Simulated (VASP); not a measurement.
# VPt (P4/mmm) in VASP: a series of runs, part 2 of 2

VASP 6.6.1. Earlier steps stand in the parts before.

## Step 4: Single point, r2SCAN (13.16 Å³/atom)

This run uses another cell than the first one, of 13.16 Å³/atom.

The input, POSCAR:

```
VPt
1.0
    2.6324874513      0.0000000000      0.0000000000
    0.0000000000      2.6324874513      0.0000000000
    0.0000000000      0.0000000000      3.7981804784
V Pt
1 1
Direct
    0.5000000000      0.5000000000      0.5000000000
    0.0000000000      0.0000000000      0.0000000000
```

The input, INCAR.step1:

```
SYSTEM = VPt
  PREC = Accurate
  ENCUT = 520
  ISMEAR = 0
  SIGMA = 0.1
  LREAL = .FALSE.
  LASPH = .TRUE.
  NELM = 100
  NBANDS = 18
  GGA = PE
  ALGO = Normal
  EDIFF = 1E-4
  LWAVE = .TRUE.
  LCHARG = .FALSE.
```

The input, INCAR.step2:

```
SYSTEM = VPt
  PREC = Accurate
  ENCUT = 520
  EDIFF = 1E-6
  ISMEAR = 0
  SIGMA = 0.1
  LREAL = .FALSE.
  LASPH = .TRUE.
  NELM = 100
  ALGO = Normal
  ISIF = 2
  LWAVE = .FALSE.
  LCHARG = .FALSE.
  METAGGA = R2SCAN
  LMIXTAU = .TRUE.
  NBANDS = 18
  ISTART = 1
```

The input, KPOINTS:

```
Automatic mesh
0
G
  16 16 12
  0 0 0
```

Potentials or basis: VASP PAW PBE potentials, release 64 (V_sv, Pt).

Started as:

```
$ cat potpaw_PBE.64/V_sv/POTCAR potpaw_PBE.64/Pt/POTCAR > POTCAR
$ cp INCAR.step1 INCAR
$ mpirun -np 1 vasp_std > vasp.out
$ cp INCAR.step2 INCAR
$ mpirun -np 1 vasp_std > vasp.out
```

OUTCAR:

```text
SYSTEM = VPt
   PREC = Accurate
   ENCUT = 520
   EDIFF = 1E-6
   ISMEAR = 0
   LREAL = .FALSE.
   LASPH = .TRUE.
   NELM = 100
   ISIF = 2
   METAGGA = R2SCAN
   ISTART = 1

 ion  position               nearest neighbor table
   1  0.500  0.500  0.500-   2 2.66   2 2.66   2 2.66   2 2.66   2 2.66   2 2.66   2 2.66   2 2.66

   2  0.000  0.000  0.000-   1 2.66   1 2.66   1 2.66   1 2.66   1 2.66   1 2.66   1 2.66   1 2.66

  LATTYP: Found a simple tetragonal cell.
 ALAT       =     2.6324874513
 C/A-ratio  =     1.4428104782

  Lattice vectors:
[... 694 lines left out ...]

  FORCE on cell =-STRESS in cart. coord.  units (eV):
  Direction    XX          YY          ZZ          XY          YZ          ZX
  --------------------------------------------------------------------------------------
  -------------------------------------------------------------------------------------
  Total        3.2602639      3.2602639      3.2699805      0.0000000      0.0000000      0.0000000
  in kB      198.4518353    198.4518353    199.0432821      0.0000000      0.0000000      0.0000000
  external PRESSURE =     198.6489842 kB  Pullay stress =       0.0000000 kB

 VOLUME and BASIS-vectors are now :
 -----------------------------------------------------------------------------
  energy-cutoff  :      520.00
  volume of cell :       26.32
      direct lattice vectors                 reciprocal lattice vectors
     2.632487451  0.000000000  0.000000000     0.379868857  0.000000000  0.000000000
     0.000000000  2.632487451  0.000000000     0.000000000  0.379868857  0.000000000
     0.000000000  0.000000000  3.798180478     0.000000000  0.000000000  0.263283961

 POSITION                                       TOTAL-FORCE (eV/Angst)
 -----------------------------------------------------------------------------------
      1.31624      1.31624      1.89909         0.000000      0.000000      0.000000
      0.00000      0.00000      0.00000         0.000000      0.000000      0.000000
 -----------------------------------------------------------------------------------
    total drift:                               -0.000000      0.000000      0.000000

  FREE ENERGIE OF THE ION-ELECTRON SYSTEM (eV)
  ---------------------------------------------------
  free  energy   TOTEN  =       -66.7665155497 eV

  energy  without entropy=      -66.7591786482  energy(sigma->0) =      -66.76284710
```

It took 2.3 min on 1 thread of Intel Xeon 6975P-C (Granite Rapids), shared host; peak memory 0.27 GiB.

What came out:

- Free energy: -66.7665 eV
- Pressure: 19.9 GPa
- Band gap on the k mesh: zero (an odd number of electrons rules out a gap without spin polarisation)

Caveat: the cell stands under pressure; the PAW data sets were made with another functional, which shifts forces and pressure a little; spin-orbit coupling is left out, which moves the levels of the heavy elements.

## Step 5: Single point, r2SCAN (13.58 Å³/atom)

This run uses another cell than the first one, of 13.58 Å³/atom.

The input, POSCAR:

```
VPt
1.0
    2.6588790863      0.0000000000      0.0000000000
    0.0000000000      2.6588790863      0.0000000000
    0.0000000000      0.0000000000      3.8419784201
V Pt
1 1
Direct
    0.5000000000      0.5000000000      0.5000000000
    0.0000000000      0.0000000000      0.0000000000
```

The input, INCAR.step1:

```
SYSTEM = VPt
PREC = Accurate
ENCUT = 520
ISMEAR = 0
SIGMA = 0.1
LREAL = .False.
LASPH = .True.
NELM = 100
NBANDS = 18
GGA = PE
ALGO = Normal
EDIFF = 1E-4
LWAVE = .True.
LCHARG = .False.
```

The input, INCAR.step2:

```
SYSTEM = VPt
PREC = Accurate
ENCUT = 520
EDIFF = 1E-6
ISMEAR = 0
SIGMA = 0.1
LREAL = .False.
LASPH = .True.
NELM = 100
ALGO = Normal
ISIF = 2
LWAVE = .False.
LCHARG = .False.
METAGGA = R2SCAN
LMIXTAU = .True.
NBANDS = 18
ISTART = 1
```

The input, KPOINTS:

```
regular mesh
0
Gamma
  16 16 12
  0 0 0
```

Started as:

```
$ cat potpaw_PBE.64/V_sv/POTCAR potpaw_PBE.64/Pt/POTCAR > POTCAR
$ cp INCAR.step1 INCAR
$ mpirun -np 1 vasp_std > vasp.out
$ cp INCAR.step2 INCAR
$ mpirun -np 1 vasp_std > vasp.out
```

It took 2.7 min on 1 thread of Intel Xeon 6975P-C (Granite Rapids), shared host; peak memory 0.27 GiB.

It converged, with:

| Item | Value |
| --- | --- |
| Free energy | -66.8429 eV |
| Pressure | 9.4 GPa |
| Band gap on the k mesh | zero (an odd number of electrons rules out a gap without spin polarisation) |

Levels at points of the mesh, in eV from the Fermi level:
| k point | band 10 | band 11 | band 12 | band 13 | band 14 | band 15 |
| --- | --- | --- | --- | --- | --- | --- |
| (0.00, 0.00, 0.00) | -1.42 | -1.40 | 0.19 | 2.01 | 2.39 | 2.39 |
| (0.50, 0.00, 0.00) | -2.27 | -1.91 | -1.38 | 0.94 | 1.42 | 2.33 |
| (0.50, 0.50, 0.00) | 1.09 | 2.17 | 2.17 | 2.29 | 2.46 | 2.46 |
| (0.00, 0.00, 0.50) | -2.72 | -2.07 | -1.32 | -0.13 | 1.01 | 1.01 |
| (0.50, 0.00, 0.50) | -0.91 | -0.59 | -0.10 | 0.82 | 2.04 | 2.20 |
| (0.50, 0.50, 0.50) | -1.89 | -1.89 | 0.48 | 1.09 | 3.19 | 8.41 |

Caveat: the cell stands under pressure; the PAW data sets were made with another functional, which shifts forces and pressure a little; spin-orbit coupling is left out, which moves the levels of the heavy elements.

## Step 6: Single point, r2SCAN

This run uses another cell than the first one, of 14.00 Å³/atom.

The input, POSCAR:

```
VPt
1.0
    2.6848762189      0.0000000000      0.0000000000
    0.0000000000      2.6848762189      0.0000000000
    0.0000000000      0.0000000000      3.8844704910
V Pt
1 1
Direct
    0.5000000000      0.5000000000      0.5000000000
    0.0000000000      0.0000000000      0.0000000000
```

The input, INCAR.step1:

```
  PREC = Accurate
  ENCUT = 520
  ISMEAR = 0
  SIGMA = 0.1
  LREAL = F
  LASPH = T
  NELM = 60
  NBANDS = 18
  GGA = PE
  ALGO = Normal
  EDIFF = 1E-4
  LWAVE = T
  LCHARG = F
```

The input, INCAR.step2:

```
  PREC = Accurate
  ENCUT = 520
  EDIFF = 1E-7
  ISMEAR = 0
  SIGMA = 0.1
  LREAL = F
  LASPH = T
  NELM = 60
  ALGO = Normal
  ISIF = 2
  LWAVE = F
  LCHARG = F
  METAGGA = R2SCAN
  LMIXTAU = T
  NBANDS = 18
  ISTART = 1
```

The input, KPOINTS:

```
regular mesh
0
Gamma
  16 16 12
```

Potentials or basis: VASP PAW PBE potentials, release 64 (V_sv, Pt).

Started as:

```
$ cat potpaw_PBE.64/V_sv/POTCAR potpaw_PBE.64/Pt/POTCAR > POTCAR
$ cp INCAR.step1 INCAR
$ mpirun -np 1 vasp_std > vasp.out
$ cp INCAR.step2 INCAR
$ mpirun -np 1 vasp_std > vasp.out
```

It took 3 min on 1 thread of Intel Xeon 6975P-C (Granite Rapids), shared host; peak memory 0.27 GiB.

It converged, with:

| Quantity | Value |
| --- | --- |
| Free energy | -66.8692 eV |
| Pressure | 0.7 GPa |
| Band gap on the k mesh | zero (an odd number of electrons rules out a gap without spin polarisation) |

Levels at points of the mesh, in eV from the Fermi level:
| k point | band 9 | band 10 | band 11 | band 12 | band 13 | band 14 | band 15 | band 16 |
| --- | --- | --- | --- | --- | --- | --- | --- | --- |
| (0.00, 0.00, 0.00) | -3.13 | -1.40 | -1.35 | 0.16 | 1.94 | 2.28 | 2.28 | 2.57 |
| (0.50, 0.00, 0.00) | -3.33 | -2.21 | -1.82 | -1.30 | 0.93 | 1.38 | 2.19 | 4.01 |
| (0.50, 0.50, 0.00) | 0.41 | 1.02 | 2.06 | 2.06 | 2.18 | 2.41 | 2.41 | 3.05 |
| (0.00, 0.00, 0.50) | -2.64 | -2.64 | -1.98 | -1.31 | -0.11 | 0.99 | 0.99 | 2.41 |
| (0.50, 0.00, 0.50) | -2.87 | -0.87 | -0.55 | -0.12 | 0.76 | 1.96 | 2.10 | 2.36 |
| (0.50, 0.50, 0.50) | -2.60 | -1.80 | -1.80 | 0.41 | 1.06 | 3.06 | 8.19 | 8.19 |

Caveat: the PAW data sets were made with another functional, which shifts forces and pressure a little; spin-orbit coupling is left out, which moves the levels of the heavy elements.

## Step 7: Summary

```csv
cell,gap on the mesh (eV),pressure (GPa)
"a = 2.578, b = 2.578, c = 3.707 Å, 2 atoms",none,46.8
"a = 2.606, b = 2.606, c = 3.753 Å, 2 atoms",none,32.2
"a = 2.632, b = 2.632, c = 3.798 Å, 2 atoms",none,19.9
"a = 2.659, b = 2.659, c = 3.842 Å, 2 atoms",none,9.4
"a = 2.685, b = 2.685, c = 3.884 Å, 2 atoms",none,0.7
```

Alike in all rows: task single point; level r2SCAN; potentials or basis VASP PAW PBE potentials, release 64 (V_sv, Pt); no spin polarisation; k mesh 16 × 16 × 12; cutoff (eV) 520; smearing gaussian 0.1 eV.

Caveats: the PAW data sets were made with another functional, which shifts forces and pressure a little; spin-orbit coupling is left out, which moves the levels of the heavy elements; the cell stands under pressure (at least some runs).

Total energies depend on the potentials used, so only differences within one code and one set of settings carry meaning.
